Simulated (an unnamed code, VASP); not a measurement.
# Cross-check of H2CClF between VASP and the unnamed code, part 2 of 2

Aim: how closely do two programs agree when they are given the same cell, functional and k mesh? The cell is taken from a series of runs on this material, whose earlier steps may have relaxed, scaled, displaced or heated it; both programs get it as it stands.

VASP 6.6.1 and the unnamed code.

So far: The structure; VASP: dielectric response, PBE.

## 3. The unnamed code: dielectric response, PBE

Level of this step: the unnamed code beside VASP: Kohn-Sham DFT, plane waves, PBE (unnamed code).

The unnamed code runs on its default PAW (the set named soft_2) files.

The same cell, functional and mesh now go to the unnamed code, which takes its cutoff from its data sets.

The input, input.yaml:

```yaml
crystal:
  lattice:
    - [5.0206, 0.0, 0.0]
    - [0.0, 4.1477, 0.0]
    - [-2.1143188253, 0.0, 6.4288463713]
  atoms:
    - { symbol: Cl, position: [0.8301, 0.5061, 0.6339] }
    - { symbol: Cl, position: [0.1699, 0.0061, 0.3661] }
    - { symbol: F, position: [0.7372, 0.4575, 0.986] }
    - { symbol: F, position: [0.2628, 0.9575, 0.014] }
    - { symbol: C, position: [0.6494, 0.6398, 0.8084] }
    - { symbol: C, position: [0.3506, 0.1398, 0.1916] }
    - { symbol: H, position: [0.428, 0.606, 0.735] }
    - { symbol: H, position: [0.572, 0.106, 0.265] }
    - { symbol: H, position: [0.708, 0.8911, 0.85] }
    - { symbol: H, position: [0.292, 0.3911, 0.15] }
kpoints:
  mp_grid: { grid: [5, 6, 4] }
scf:
  occupations: { method: fixed }
hamiltonian:
  xc: pbe
  pseudopotentials: { kind: paw }
dielectric: {}
```

The run is started by

```
dft run input.yaml --threads 4 --pin off --max-ram 8192MiB --backend cpu --events-out ev --progress --plain --runs-dir out
```

Numbers of over 12 decimals in the logs are rounded to 6 here.

Log:

```text
Engine: dft, aarch64-unknown-linux-gnu
Pseudopotentials: kind: paw
Pseudopotential: Cl, paw, valence charge 7, recommended cutoff 420 eV (normal), Cl.paw
Pseudopotential: F, paw, valence charge 7, recommended cutoff 420 eV (normal), F.paw
Pseudopotential: C, paw, valence charge 4, recommended cutoff 420 eV (normal), C.paw
Pseudopotential: H, paw, valence charge 1, recommended cutoff 420 eV (normal), H.paw
Functional definition: PBE
  parameter kappa = 0.804
  parameter beta = 0.066725
  exchange = pbe_x(kappa = kappa, mu = beta*pi^2/3)
  correlation = pbe_c(beta = beta)
Crystal: 10 atoms, lattice volume = 133.874 Å³
Basis set: ecut = 420 eV, 2603 PW (Γ), exchange–correlation on 72×60×96 points (8 copies of the dense FFT grid, shifted against one another)
Bands: 30, of which v1, the nominal top of the filled ones, is band 20 counted from 1 (19 counted from 0)
Symmetry: 2 space group operations
k-points: 62 of 120 (irreducible under 1 space group operation, time reversal used)
Non-local potential: Cl, projectors of the file, l = 0: 2, l = 1: 2, l = 2: 2
Non-local potential: F, projectors of the file, l = 0: 2, l = 1: 2, l = 2: 1
Non-local potential: C, projectors of the file, l = 0: 2, l = 1: 2, l = 2: 1
Non-local potential: H, projectors of the file, l = 0: 2, l = 1: 1
PAW form: soft (Blöchl's): semilocal exchange-correlation on the pseudo side does not see the compensation charge
PAW one-centre angular grid: Cl, 110 points (default); XC on 64 Gauss nodes
PAW one-centre angular grid: F, 110 points (default); XC on 64 Gauss nodes
PAW one-centre angular grid: C, 110 points (default); XC on 64 Gauss nodes
PAW one-centre angular grid: H, 110 points (default); XC on 64 Gauss nodes
Initial density: superposition of atomic densities (neutral atoms: chi_scale 0, normalization atom), corrected by the library's trained network
Initial wavefunctions: pseudopotential atomic-orbital guess
Functional: x = pbe(κ = 0.804, μ = 0.219515), c = pbe(β = 0.066725)
SCF iter   1: F=—  HF=-4341.585086 eV  |F-HF|=—  |Δ(HF+E_count)|=         —  Δρ=1.54e-3  dr2=8.36e-4  ethr=1.77e-3  ⟨swp⟩=5.1  Hψ=7401  notcnv=0  defer=496
preconditioner: auto → Resta (q_TF=auto, 2.231 Å⁻¹)  ε∞=2.9  [insulator: Δε(μ)=6.060 eV  Ē_g=14.066 eV  n_scr=26 (ndim 8)  ℏωp=19.3 eV  f_vac=0.110  ε∞_Penn≈2.9]
SCF iter   2: F=—  HF=-4341.586467 eV  |F-HF|=—  |Δ(HF+E_count)|=   1.38e-3  Δρ=8.25e-4  dr2=2.55e-4  ethr=2.09e-6  ⟨swp⟩=2.0  Hψ=3742  notcnv=0  defer=496
SCF iter   3: F=—  HF=-4341.587187 eV  |F-HF|=—  |Δ(HF+E_count)|=   7.20e-4  Δρ=2.71e-4  dr2=8.22e-5  ethr=6.37e-7  ⟨swp⟩=2.0  Hψ=2709  notcnv=0  defer=496
SCF iter   4: F=—  HF=-4341.587209 eV  |F-HF|=—  |Δ(HF+E_count)|=   2.17e-5  Δρ=6.58e-5  dr2=6.63e-6  ethr=2.06e-7  ⟨swp⟩=3.0  Hψ=3134  notcnv=0  defer=416
SCF iter   5: F=—  HF=-4341.587209 eV  |F-HF|=—  |Δ(HF+E_count)|=   1.64e-8  Δρ=3.65e-5  dr2=1.14e-6  ethr=1.66e-8  ⟨swp⟩=3.0  Hψ=2591  notcnv=0  defer=281
SCF iter   6: F=—  HF=-4341.587210 eV  |F-HF|=—  |Δ(HF+E_count)|=   8.82e-7  Δρ=1.21e-5  dr2=1.39e-7  ethr=2.84e-9  ⟨swp⟩=2.7  Hψ=3222  notcnv=0  defer=270
SCF iter   7: F=—  HF=-4341.587210 eV  |F-HF|=—  |Δ(HF+E_count)|=   1.29e-7  Δρ=2.37e-6  dr2=8.15e-9  ethr=3.48e-10  ⟨swp⟩=2.0  Hψ=2461  notcnv=0  defer=270
SCF iter   8: F=—  HF=-4341.587210 eV  |F-HF|=—  |Δ(HF+E_count)|=   2.96e-9  Δρ=9.90e-7  dr2=1.17e-9  ethr=2.04e-11  ⟨swp⟩=3.0  Hψ=2709  notcnv=0  defer=270
SCF iter   9: F=-4341.587210 eV  HF=-4341.587210 eV  |F-HF|=4.55e-12  |Δ(HF+E_count)|=  2.62e-10  Δρ=1.60e-7  dr2=2.67e-11  ethr=1.00e-12  ⟨swp⟩=7.9  Hψ=9263  notcnv=0
SCF 1 converged in 9 iterations: F = -4341.587210 eV  dr2 = 2.67e-11
  greatest PAW one-centre occupation: 0.932 electrons in one spin orbital (limit 2), on the F atom at site 3 (counted from 0), in its partial waves of l = 0
NSCF: frozen V_eff on 6 k-points
DFPT response loops at Γ: preconditioner auto → none (the input reference at scf.mixing.eps_inf says where Resta's filter doesn't serve); β = 0.50; Broyden in place of MSR1
SCF converged after 9 iterations
Free energy (F): -4341.587210 eV
Harris-Foulkes:  -4341.587210 eV  (|F-HF|=4.55e-12)
Internal energy: -4341.587210 eV  (E = F + TS)
E sigma→0 (E₀):  -4341.587210 eV
Fermi energy:    -0.679475 eV
--- Per-component energies (eV) ---
  E_band       = -303.731053
  E_kinetic    = 967.582428
  E_local      = -2772.063571  (includes V_loc(G=0)·N_el)
  E_nonlocal   = 264.783855
  E_hartree    = 993.559982
  E_xc         = -502.889947
  E_vxc        = -609.871020  (∫ρ·V_xc dr)
  E_paw        = -1919.778668  (= ΣΔE_a)
  E_vpaw       = -141.281351  (= ΣTr[D̂ρ^β])
  E_aug_tail   = -0.001370  (compensation charges beyond the density's cutoff)
  E_ewald      = -1372.779918
  E_smearing   = -0.000000  (= −TS)
  E_closure    = 0.000000  (closes the sum)
  Σ components = -4341.587210   (vs F -4341.587210, Δ=0.00e0)
--- Band table (eV; the first three rows and the last of 62) ---
  k-point 0: bands = [... 16 lower, -1.4206, -1.3266, -1.3142, -0.8769, 5.6768, 6.0162, 6.4682, 7.7162, ... 6 higher]
  k-point 1: bands = [... 16 lower, -1.4738, -1.3041, -1.2539, -0.8862, 5.7038, 5.9324, 6.5826, 7.4522, ... 6 higher]
  k-point 2: bands = [... 16 lower, -1.4929, -1.3029, -1.1991, -0.8994, 5.7765, 5.8138, 6.7560, 7.1648, ... 6 higher]
  k-point 61: bands = [... 16 lower, -1.4821, -1.2147, -0.7986, -0.7285, 5.4884, 5.9948, 7.0229, 7.5311, ... 6 higher]
--- Dielectric response (ions clamped): 3 representative field directions + reference, on 62 of 120 k-points (Σ response iterations 30) ---
  k mesh reduced under 1 symmetry operation, with k and −k counted as one. Each operation leaves every solved perturbation unchanged. A smaller set is not considered because the run solves the response to a homogeneous field
  ε∞ (high-frequency dielectric tensor):
        2.276507     0.000000    -0.180725
        0.000000     2.130936    -0.000000
       -0.180725    -0.000000     2.284861
  Born effective charges Z* (e; rows j = field, columns β = displacement):
    site 0:
        -0.52713    0.11476    0.24065
         0.04040   -0.22129   -0.01775
         0.34731   -0.13842   -0.51416
    site 1:
        -0.52713   -0.11476    0.24065
        -0.04040   -0.22129    0.01775
         0.34731    0.13842   -0.51416
    site 2:
        -0.35563   -0.11840    0.26854
         0.02632   -0.57187    0.32416
         0.02502    0.53191   -1.20554
    site 3:
        -0.35563    0.11840    0.26854
        -0.02632   -0.57187   -0.32416
         0.02502   -0.53191   -1.20554
    site 4:
         0.80701   -0.09863   -0.64161
        -0.18177    0.66021   -0.19215
        -0.45224   -0.30466    1.66661
    site 5:
         0.80701    0.09863   -0.64161
         0.18177    0.66021    0.19215
        -0.45224    0.30466    1.66661
    site 6:
         0.03924    0.00578    0.07796
         0.03253    0.07694   -0.01025
        -0.00100   -0.04111    0.02844
    site 7:
         0.03924   -0.00578    0.07796
        -0.03253    0.07694    0.01025
        -0.00100    0.04111    0.02844
    site 8:
         0.03651    0.02931    0.05446
         0.03530    0.05600   -0.06871
         0.08091    0.00405    0.02466
    site 9:
         0.03651   -0.02931    0.05446
        -0.03530    0.05600    0.06871
         0.08091   -0.00405    0.02466
  Z* charge neutrality: 5.018e-5 e pre-enforcement
  k-mesh period / interband length: 25.1 Å / 1.00 Å = 25.06 at k = (0.4000, 0.0000, 0.0000), direct gap 6.090 eV — 14 or more, which is no proof of convergence
```

The job ended after 50 s (4 threads of Arm Neoverse V1, shared host; peak memory 1 GiB).

Reading the cycles: dr2 is the Hartree energy of the density residual (eV), the measure of convergence; HF is the Harris–Foulkes estimate of the energy, which meets the free energy F at convergence.

## 4. Differences

Known differences besides the potentials themselves: fixed occupations in the unnamed code, narrow Gaussian smearing in VASP; the cutoff is 420 eV in the unnamed code and 520 eV in VASP. Total energies have different zeros and are not compared.

Both answers:

| quantity | unnamed code | VASP | difference |
| --- | --- | --- | --- |
| ε∞ xx | 2.28 | 2.27 | +0.11 % |
| ε∞ yy | 2.13 | 2.13 | +0.04 % |
| ε∞ zz | 2.28 | 2.28 | +0.04 % |

## 5. What came out

| Quantity | Value |
| --- | --- |
| difference in ε∞ xx (dielectric response, PBE) | 0.11 % |

The difference in ε∞ xx is 0.11 % (dielectric response, PBE), within the 5 % picked in this series as the mark of a large difference. Such differences can come from data sets, numerical settings and the points named under the comparisons, not from the functional's error against experiment.

[Lines on the potential files, build, host, timing and source positions are cut from VASP's logs without a mark.]

[Logs are printed without paths, hosts, clocks, repeated set-up lines and the standing remarks that a program may print on its own settings, such as how far it seeks lower states.]

[Hosts, paths, dates, database ids (printed as entryN), source tags and the programs' standing remarks are cut or masked in the printed files.]

[VASP runs that did not converge can be left out without a line of their own.]
